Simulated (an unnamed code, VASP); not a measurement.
# Cross-check of MoS2 between VASP and the unnamed code, part 2 of 2

One calculation is typed for both programs; each brings its own data sets. How far apart do they land? The structure shown comes from an earlier run, which isn't shown and may have moved the atoms alone.

VASP 6.6.1 and the unnamed code.

So far: The structure; the unnamed code: elastic constants, PBEsol.

### 3. VASP: elastic constants, PBEsol

Level of this step: PBEsol, no spin polarisation; plane waves and PAW (Mo_sv, S) (VASP).

The same cell, functional, mesh and smearing now go to VASP, with its own data sets.

Lines of VASP's logs that name or quote its potential files are left out.

File INCAR:

```
SYSTEM = MoS2
PREC = Accurate
ENCUT = 500
EDIFF = 1E-08
NELM = 120
ISMEAR = 0
SIGMA = 0.02
LREAL = .FALSE.
ALGO = Normal
GGA = PS
NBANDS = 32
LASPH = .TRUE.
LORBIT = 11
LWAVE = .FALSE.
LCHARG = .FALSE.
ISIF = 3
IBRION = 6
NFREE = 2
POTIM = 0.015
NSW = 1
GGA_COMPAT = .FALSE.
EFERMI = MIDGAP
KPAR = 2
```

File POSCAR:

```
MoS2
1.0
    3.1440632419      0.0000000000      0.0000000000
   -1.5720316210      2.7228386386      0.0000000000
    0.0000000000      0.0000000000     12.6114842591
Mo S
2 4
Direct
    0.3333333333      0.6666666667      0.2500000000
    0.6666666667      0.3333333333      0.7500000000
    0.3333333333      0.6666666667      0.6263185793
    0.6666666667      0.3333333333      0.1263185793
    0.3333333333      0.6666666667      0.8736814207
    0.6666666667      0.3333333333      0.3736814207
```

File KPOINTS:

```
Automatic mesh
0
Gamma
9 9 2
0 0 0
```

The projector-augmented-wave data sets are Mo_sv and S (PBE family, release 64).

On the command line:

```
> mpirun -np 2 vasp_std
```

Numbers of over 12 decimals in the logs are rounded to 6 here.

The log of the run:

```text
[banner, memory and clock lines left out]
running    2 mpi-ranks, on    1 nodes
 distrk:  each k-point on    1 cores,    2 groups
 distr:  one band on    1 cores,    1 groups

 POSCAR found type information on POSCAR MoS
 POSCAR found :  2 types and       6 ions
|                                                                             |
|               ----> ADVICE to this user running VASP <----                  |
|                                                                             |
|     You enforced a specific xc type in the INCAR file but a different       |
|     [... a line on the potential file left out ...]
|     I HOPE YOU KNOW WHAT YOU ARE DOING!                                     |
|                                                                             |

 LDA part: xc-table for (Slater+PW92), standard interpolation
 POSCAR, INCAR and KPOINTS ok, starting setup
 FFT: planning ... GRIDC
 FFT: planning ... GRID_SOFT
 FFT: planning ... GRID
 WAVECAR not read
 entering main loop
       N       E                     dE             d eps       ncg     rms          rms(c)
DAV:   1     0.439730839846E+03    0.43973E+03   -0.29201E+04  1720   0.150E+03
DAV:   2    -0.270978571410E+02   -0.46683E+03   -0.45529E+03  1904   0.384E+02
DAV:   3    -0.493298134322E+02   -0.22232E+02   -0.22040E+02  1968   0.757E+01
DAV:   4    -0.497915133695E+02   -0.46170E+00   -0.46040E+00  1864   0.109E+01
DAV:   5    -0.498047617691E+02   -0.13248E-01   -0.13239E-01  1968   0.169E+00    0.365E+01
DAV:   6    -0.476207700023E+02    0.21840E+01   -0.18124E+01  1672   0.238E+01    0.127E+01
DAV:   7    -0.472547408304E+02    0.36603E+00   -0.80176E+00  1712   0.149E+01    0.838E+00
DAV:   8    -0.469040732693E+02    0.35067E+00   -0.13812E+00  1880   0.671E+00    0.295E+00
DAV:   9    -0.469133401837E+02   -0.92669E-02   -0.14279E-01  2048   0.181E+00    0.135E+00
DAV:  10    -0.469050864491E+02    0.82537E-02   -0.57467E-02  1864   0.140E+00    0.323E-01
DAV:  11    -0.469049253744E+02    0.16107E-03   -0.25121E-03  2008   0.292E-01    0.164E-01
DAV:  12    -0.469048487334E+02    0.76641E-04   -0.31464E-04  1896   0.926E-02    0.798E-02
DAV:  13    -0.469048492721E+02   -0.53864E-06   -0.17657E-04  2088   0.670E-02    0.156E-02
DAV:  14    -0.469048493056E+02   -0.33515E-07   -0.17695E-05  1848   0.243E-02    0.202E-02
DAV:  15    -0.469048500158E+02   -0.71024E-06   -0.25193E-06  1904   0.843E-03    0.537E-03
DAV:  16    -0.469048497464E+02    0.26946E-06   -0.13386E-06  1928   0.671E-03    0.121E-03
DAV:  17    -0.469048498067E+02   -0.60310E-07   -0.77734E-08  1728   0.147E-03    0.187E-03
DAV:  18    -0.469048497826E+02    0.24112E-07   -0.65539E-09  1144   0.496E-04    0.986E-04
DAV:  19    -0.469048497727E+02    0.98598E-08   -0.64286E-09  1112   0.380E-04
   1 F= -.46904850E+02 E0= -.46904850E+02  d E =0.000000E+00
[... from here on, the cycles between the ionic steps are left out ...]
   2 F= -.46882191E+02 E0= -.46882191E+02  d E =0.000000E+00
  14 F= -.46902508E+02 E0= -.46902508E+02  d E =0.000000E+00
  15 F= -.46902508E+02 E0= -.46902508E+02  d E =0.000000E+00
  16 F= -.46901363E+02 E0= -.46901363E+02  d E =0.000000E+00
  17 F= -.46901363E+02 E0= -.46901363E+02  d E =0.000000E+00
  18 F= -.46903729E+02 E0= -.46903729E+02  d E =0.000000E+00
  19 F= -.46903729E+02 E0= -.46903729E+02  d E =0.000000E+00
  20 F= -.46903314E+02 E0= -.46903314E+02  d E =0.000000E+00
 Finite differences progress:
  Degree of freedom:  10/ 10
  Displacement:        1/  2
  Total:              19/ 20
 bond charge predicted
       N       E                     dE             d eps       ncg     rms          rms(c)
DAV:   1    -0.468997892198E+02    0.35244E-02   -0.10184E+00  1560   0.350E+00    0.812E-01
DAV:   2    -0.469025797047E+02   -0.27905E-02   -0.34875E-02  1912   0.785E-01    0.336E-01
DAV:   3    -0.469025108207E+02    0.68884E-04   -0.56444E-04  1736   0.127E-01    0.210E-01
DAV:   4    -0.469024829439E+02    0.27877E-04   -0.35177E-04  1856   0.797E-02    0.259E-02
DAV:   5    -0.469024729327E+02    0.10011E-04   -0.62724E-05  1784   0.412E-02    0.259E-02
DAV:   6    -0.469024720370E+02    0.89567E-06   -0.99263E-06  1920   0.140E-02    0.191E-02
DAV:   7    -0.469024717402E+02    0.29679E-06   -0.20524E-06  1792   0.767E-03    0.111E-02
DAV:   8    -0.469024717408E+02   -0.62300E-09   -0.87577E-07  1912   0.488E-03    0.173E-03
DAV:   9    -0.469024717065E+02    0.34343E-07   -0.15599E-07  1592   0.178E-03    0.964E-04
DAV:  10    -0.469024717012E+02    0.52805E-08   -0.10013E-08  1160   0.536E-04
  21 F= -.46902472E+02 E0= -.46902472E+02  d E =0.000000E+00
 Finite differences progress:
  Degree of freedom:  10/ 10
  Displacement:        2/  2
  Total:              20/ 20
```

OUTCAR, selected parts (step 3):

```text
ion  position               nearest neighbor table
   1  0.333  0.667  0.250-   4 2.39   6 2.39   4 2.39   6 2.39   4 2.39   6 2.39
   2  0.667  0.333  0.750-   3 2.39   5 2.39   3 2.39   5 2.39   3 2.39   5 2.39
   3  0.333  0.667  0.626-   2 2.39   2 2.39   2 2.39
   4  0.667  0.333  0.126-   1 2.39   1 2.39   1 2.39
   5  0.333  0.667  0.874-   2 2.39   2 2.39   2 2.39
   6  0.667  0.333  0.374-   1 2.39   1 2.39   1 2.39

  LATTYP: Found a hexagonal cell.
 ALAT       =     3.1440632419
 C/A-ratio  =     4.0112056561

 Subroutine GETGRP returns: Found 24 space group operations
 (whereof 12 operations were pure point group operations)

The static configuration has the point symmetry D_3d.
 The point group associated with its full space group is D_6h.

 Found     24 irreducible k-points:

   k-points           NKPTS =     24   k-points in BZ     NKDIM =     24   number of bands    NBANDS=     32

   dimension x,y,z NGX =    24 NGY =   24 NGZ =   96
   dimension x,y,z NGXF=    48 NGYF=   48 NGZF=  192

   ENCUT  =  500.0 eV  36.75 Ry    6.06 a.u.   5.73  5.73 22.99*2*pi/ulx,y,z

   NELECT =      52.0000    total number of electrons

 k-points in reciprocal lattice and weights: Automatic mesh
   0.00000000  0.00000000  0.00000000       0.006
   0.11111111 -0.00000000  0.00000000       0.037
   0.22222222  0.00000000  0.00000000       0.037
   0.33333333 -0.00000000  0.00000000       0.037
   0.44444444  0.00000000  0.00000000       0.037
   0.11111111  0.11111111  0.00000000       0.037
   0.22222222  0.11111111  0.00000000       0.074
   0.33333333  0.11111111  0.00000000       0.074
   0.44444444  0.11111111  0.00000000       0.037
[...]
0.33333333  0.22222222  0.50000000       0.074
   0.33333333  0.33333333  0.50000000       0.012

 average (electrostatic) potential at core
       1 -74.6302       2 -74.6300       3 -84.6284       4 -84.6379       5 -84.6301
       6 -84.6393

 E-fermi :   7.7297

 k-point     1 :       0.0000    0.0000    0.0000
  band No.  band energies     occupation
    ...
     22       5.2062      2.00000
     23       5.2062      2.00000
     24       5.8776      2.00000
     25       6.0803      2.00000
     26       7.1889      2.00000
     27       9.4893      0.00000
     28       9.4893      0.00000
     29       9.5096      0.00000
     30       9.5096      0.00000
     31       9.6976      0.00000
    ...

 k-point     2 :       0.1111   -0.0000    0.0000
  band No.  band energies     occupation
    ...
     22       4.9170      2.00000
     23       5.2939      2.00000
     24       6.0889      2.00000
     25       6.1557      2.00000
     26       6.8816      2.00000
     27       9.2240      0.00000
     28       9.2833      0.00000
     29       9.3757      0.00000
     30       9.4721      0.00000
     31       9.4769      0.00000
    ...

 k-point     3 :       0.2222    0.0000    0.0000
  band No.  band energies     occupation
    ...
     22       4.7826      2.00000
     23       5.0890      2.00000
     24       5.7879      2.00000
     25       5.8986      2.00000
     26       6.0698      2.00000
     27       8.5393      0.00000
     28       9.0735      0.00000
     29       9.2405      0.00000
     30       9.2985      0.00000
     31       9.3354      0.00000
    ...

 Eigenvectors and eigenvalues of the dynamical matrix
 ----------------------------------------------------

   1 f  =   14.049317 THz    88.274465 2PiTHz  468.634785 cm-1    58.103282 meV
             X         Y         Z           dx          dy          dz
     -0.000000  1.815226  3.152871    -0.000000   -0.000000   -0.446676
      1.572032  0.907613  9.458613    -0.000000   -0.000000    0.446676
     -0.000000  1.815226  7.898807     0.000000    0.000000   -0.387608
      1.572032  0.907613  1.593065     0.000000    0.000000    0.387608
     -0.000000  1.815226 11.018419     0.000000    0.000000   -0.387608
      1.572032  0.907613  4.712677     0.000000    0.000000    0.387608

   2 f  =   13.995208 THz    87.934483 2PiTHz  466.829879 cm-1    57.879502 meV
             X         Y         Z           dx          dy          dz
     -0.000000  1.815226  3.152871     0.000000    0.000000    0.447626
      1.572032  0.907613  9.458613    -0.000000   -0.000000    0.447626
     -0.000000  1.815226  7.898807     0.000000    0.000000   -0.387060
      1.572032  0.907613  1.593065    -0.000000   -0.000000   -0.387060
     -0.000000  1.815226 11.018419     0.000000    0.000000   -0.387060
      1.572032  0.907613  4.712677    -0.000000   -0.000000   -0.387060

   3 f  =   12.141109 THz    76.284840 2PiTHz  404.983815 cm-1    50.211571 meV
             X         Y         Z           dx          dy          dz
     -0.000000  1.815226  3.152871     0.000000   -0.000000    0.000000
      1.572032  0.907613  9.458613    -0.000000    0.000000    0.000000
     -0.000000  1.815226  7.898807     0.000000   -0.000000   -0.500000
      1.572032  0.907613  1.593065    -0.000000    0.000000   -0.500000
     -0.000000  1.815226 11.018419     0.000000   -0.000000    0.500000
      1.572032  0.907613  4.712677    -0.000000    0.000000    0.500000

   4 f  =   12.103688 THz    76.049713 2PiTHz  403.735564 cm-1    50.056808 meV
             X         Y         Z           dx          dy          dz
     -0.000000  1.815226  3.152871     0.000000   -0.000000    0.000000
      1.572032  0.907613  9.458613     0.000000   -0.000000   -0.000000
     -0.000000  1.815226  7.898807    -0.000000    0.000000    0.500000
      1.572032  0.907613  1.593065    -0.000000    0.000000   -0.500000
     -0.000000  1.815226 11.018419    -0.000000    0.000000   -0.500000
      1.572032  0.907613  4.712677    -0.000000    0.000000    0.500000

   5 f  =   11.495440 THz    72.227981 2PiTHz  383.446612 cm-1    47.541299 meV
             X         Y         Z           dx          dy          dz
     -0.000000  1.815226  3.152871     0.284641   -0.345447   -0.000000
      1.572032  0.907613  9.458613     0.284641   -0.345447    0.000000
     -0.000000  1.815226  7.898807    -0.246143    0.298725   -0.000000
      1.572032  0.907613  1.593065    -0.246143    0.298725    0.000000
     -0.000000  1.815226 11.018419    -0.246143    0.298725    0.000000
      1.572032  0.907613  4.712677    -0.246143    0.298725   -0.000000

   6 f  =   11.495440 THz    72.227981 2PiTHz  383.446612 cm-1    47.541299 meV
             X         Y         Z           dx          dy          dz
     -0.000000  1.815226  3.152871    -0.345447   -0.284641    0.000000
      1.572032  0.907613  9.458613    -0.345447   -0.284641   -0.000000
     -0.000000  1.815226  7.898807     0.298725    0.246143    0.000000
      1.572032  0.907613  1.593065     0.298725    0.246143   -0.000000
     -0.000000  1.815226 11.018419     0.298725    0.246143   -0.000000
      1.572032  0.907613  4.712677     0.298725    0.246143    0.000000

   7 f  =   11.492618 THz    72.210252 2PiTHz  383.352489 cm-1    47.529630 meV
             X         Y         Z           dx          dy          dz
     -0.000000  1.815226  3.152871     0.284184   -0.344894   -0.000000
      1.572032  0.907613  9.458613    -0.284184    0.344894    0.000000
     -0.000000  1.815226  7.898807     0.246406   -0.299045    0.000000
      1.572032  0.907613  1.593065    -0.246406    0.299045    0.000000
     -0.000000  1.815226 11.018419     0.246406   -0.299045   -0.000000
      1.572032  0.907613  4.712677    -0.246406    0.299045   -0.000000

   8 f  =   11.492618 THz    72.210252 2PiTHz  383.352489 cm-1    47.529630 meV
             X         Y         Z           dx          dy          dz
     -0.000000  1.815226  3.152871     0.344894    0.284184   -0.000000
      1.572032  0.907613  9.458613    -0.344894   -0.284184    0.000000
     -0.000000  1.815226  7.898807     0.299045    0.246406    0.000000
      1.572032  0.907613  1.593065    -0.299045   -0.246406    0.000000
     -0.000000  1.815226 11.018419     0.299045    0.246406   -0.000000
      1.572032  0.907613  4.712677    -0.299045   -0.246406   -0.000000

   9 f  =    8.540140 THz    53.659282 2PiTHz  284.868408 cm-1    35.319165 meV
             X         Y         Z           dx          dy          dz
     -0.000000  1.815226  3.152871    -0.000000   -0.000000   -0.000000
      1.572032  0.907613  9.458613    -0.000000    0.000000    0.000000
     -0.000000  1.815226  7.898807     0.317956   -0.385881   -0.000000
      1.572032  0.907613  1.593065     0.317956   -0.385881   -0.000000
     -0.000000  1.815226 11.018419    -0.317956    0.385881    0.000000
      1.572032  0.907613  4.712677    -0.317956    0.385881   -0.000000

  10 f  =    8.540140 THz    53.659282 2PiTHz  284.868408 cm-1    35.319165 meV
             X         Y         Z           dx          dy          dz
     -0.000000  1.815226  3.152871    -0.000000    0.000000   -0.000000
      1.572032  0.907613  9.458613    -0.000000   -0.000000    0.000000
     -0.000000  1.815226  7.898807     0.385881    0.317956   -0.000000
      1.572032  0.907613  1.593065     0.385881    0.317956    0.000000
     -0.000000  1.815226 11.018419    -0.385881   -0.317956    0.000000
      1.572032  0.907613  4.712677    -0.385881   -0.317956   -0.000000

  11 f  =    8.501981 THz    53.419524 2PiTHz  283.595571 cm-1    35.161354 meV
             X         Y         Z           dx          dy          dz
     -0.000000  1.815226  3.152871    -0.000000   -0.000000    0.000000
      1.572032  0.907613  9.458613    -0.000000    0.000000   -0.000000
     -0.000000  1.815226  7.898807     0.317957   -0.385880   -0.000000
      1.572032  0.907613  1.593065    -0.317957    0.385880    0.000000
     -0.000000  1.815226 11.018419    -0.317957    0.385880    0.000000
      1.572032  0.907613  4.712677     0.317957   -0.385880    0.000000

  12 f  =    8.501981 THz    53.419524 2PiTHz  283.595571 cm-1    35.161354 meV
             X         Y         Z           dx          dy          dz
     -0.000000  1.815226  3.152871     0.000000   -0.000000    0.000000
      1.572032  0.907613  9.458613    -0.000000   -0.000000    0.000000
     -0.000000  1.815226  7.898807     0.385880    0.317957   -0.000000
      1.572032  0.907613  1.593065    -0.385880   -0.317957   -0.000000
     -0.000000  1.815226 11.018419    -0.385880   -0.317957    0.000000
      1.572032  0.907613  4.712677     0.385880    0.317957    0.000000

  13 f  =    1.013412 THz     6.367457 2PiTHz   33.803795 cm-1     4.191135 meV
             X         Y         Z           dx          dy          dz
     -0.000000  1.815226  3.152871    -0.000000    0.000000   -0.548161
      1.572032  0.907613  9.458613    -0.000000   -0.000000    0.548161
     -0.000000  1.815226  7.898807    -0.000000   -0.000000    0.315848
      1.572032  0.907613  1.593065    -0.000000    0.000000   -0.315848
     -0.000000  1.815226 11.018419    -0.000000   -0.000000    0.315848
      1.572032  0.907613  4.712677    -0.000000    0.000000   -0.315848
    [... 43 further lines ...]
     -0.000000  1.815226 11.018419     0.000000   -0.000000   -0.316519
      1.572032  0.907613  4.712677     0.000000   -0.000000   -0.316519

 ELASTIC MODULI CONTR FROM IONIC RELAXATION (kBar)
 Direction    XX          YY          ZZ          XY          YZ          ZX
 --------------------------------------------------------------------------------
 XX        -395.8443   -265.2937   -941.1470      0.0000     -0.0000      0.0000
 YY        -265.2937   -395.8443   -941.1470      0.0000      0.0000     -0.0000
 ZZ        -941.1470   -941.1470  -2679.4943      0.0000      0.0000     -0.0000
 XY           0.0000      0.0000      0.0000    -65.2753      0.0000      0.0000
 YZ          -0.0000     -0.0000      0.0000      0.0000  -1310.3542      0.0000
 ZX           0.0000     -0.0000     -0.0000      0.0000      0.0000  -1310.3536
 --------------------------------------------------------------------------------

 TOTAL ELASTIC MODULI (kBar)
 Direction    XX          YY          ZZ          XY          YZ          ZX
 --------------------------------------------------------------------------------
 XX        2235.7533    531.5151     41.9806     -0.0000     -0.0000      0.0000
 YY         531.5151   2235.7533     41.9806     -0.0000      0.0000     -0.0000
 ZZ          41.9806     41.9806    200.1148     -0.0000      0.0000     -0.0000
 XY          -0.0000     -0.0000     -0.0000    852.1191      0.0000      0.0000
 YZ          -0.0000     -0.0000      0.0000      0.0000    102.3970     -0.0000
 ZX           0.0000     -0.0000     -0.0000      0.0000     -0.0000    102.3973
 --------------------------------------------------------------------------------

 total charge
# of ion       s       p       d       tot
------------------------------------------
    1        2.298   6.228   3.984  12.511
    2        2.298   6.228   3.984  12.511
    3        1.358   2.323   0.000   3.681
    4        1.358   2.323   0.000   3.681
    5        1.358   2.323   0.000   3.681
    6        1.358   2.323   0.000   3.681
--------------------------------------------------
tot         10.028  21.749   7.969  39.746

[... 3 further parts left out ...]
```

CONTCAR:

```
MoS2
   1.00000000000000
     3.1440632419000001    0.0000000000000000    0.0000000000000000
    -1.5720316210000000    2.7228386385999999    0.0000000000000000
     0.0000000000000000    0.0000000000000000   12.6114842590999992
  Mo              S
     2     4
Direct
     0.3333333332999970    0.6666666667000030    0.2500000000000000
     0.6666666667000030    0.3333333332999970    0.7500000000000000
     0.3333333332999971    0.6666666667000030    0.6251291871799404
     0.6666666667000030    0.3333333332999970    0.1263185792999977
     0.3333333332999970    0.6666666667000030    0.8736814207000023
     0.6666666667000030    0.3333333332999970    0.3736814207000023
```

This run has no spin polarisation, so a moment on Mo, if there is one, isn't seen. The last energy, forces, stress and levels in OUTCAR belong to the last displaced cell, not to the cell of POSCAR.

Levels, forces or a CONTCAR printed for this step are those of its last displaced cell, not of the structure at rest.

### 4. Side by side

Known differences besides the potentials themselves: the cutoff is 290 eV in the unnamed code and 500 eV in VASP; the unnamed code makes its cores anew for this functional, VASP keeps those of its PBE data sets; VASP takes each elastic constant from one size of strain, the unnamed code from those that its log lists; the unnamed code's log warns that its cutoff lies below the recommended one. Total energies have different zeros and are not compared.

The two programs side by side:

```csv
quantity,unnamed code,VASP,difference
C11 (GPa),221.5,223.6,-0.92 %
C22 (GPa),221.5,223.6,-0.92 %
C33 (GPa),21.6,20.0,+7.93 %
C12 (GPa),52.9,53.1,-0.54 %
C13 (GPa),5.2,4.2,+24.36 %
C23 (GPa),5.2,4.2,+24.36 %
C44 (GPa),10.4,10.2,+1.53 %
C55 (GPa),10.4,10.2,+1.53 %
C66 (GPa),84.3,85.2,-1.03 %
```

### 5. Results

```
difference in C13 (elastic constants, PBEsol) : 24 %
```

What this shows: The difference in C13 is 24 % (elastic constants, PBEsol), beyond the 5 % picked in this series as the mark of a large difference. Such differences can come from data sets, numerical settings and the points named under the comparisons, not from the functional's error against experiment.

[Lines on the potential files, build, host, timing and source positions are cut from VASP's logs without a mark.]

[Logs are printed without paths, hosts, clocks, repeated set-up lines and the standing remarks that a program may print on its own settings, such as how far it seeks lower states.]

[Hosts, paths, dates, database ids (printed as entryN), source tags and the programs' standing remarks are cut or masked in the printed files.]

[VASP runs that did not converge can be left out without a line of their own.]
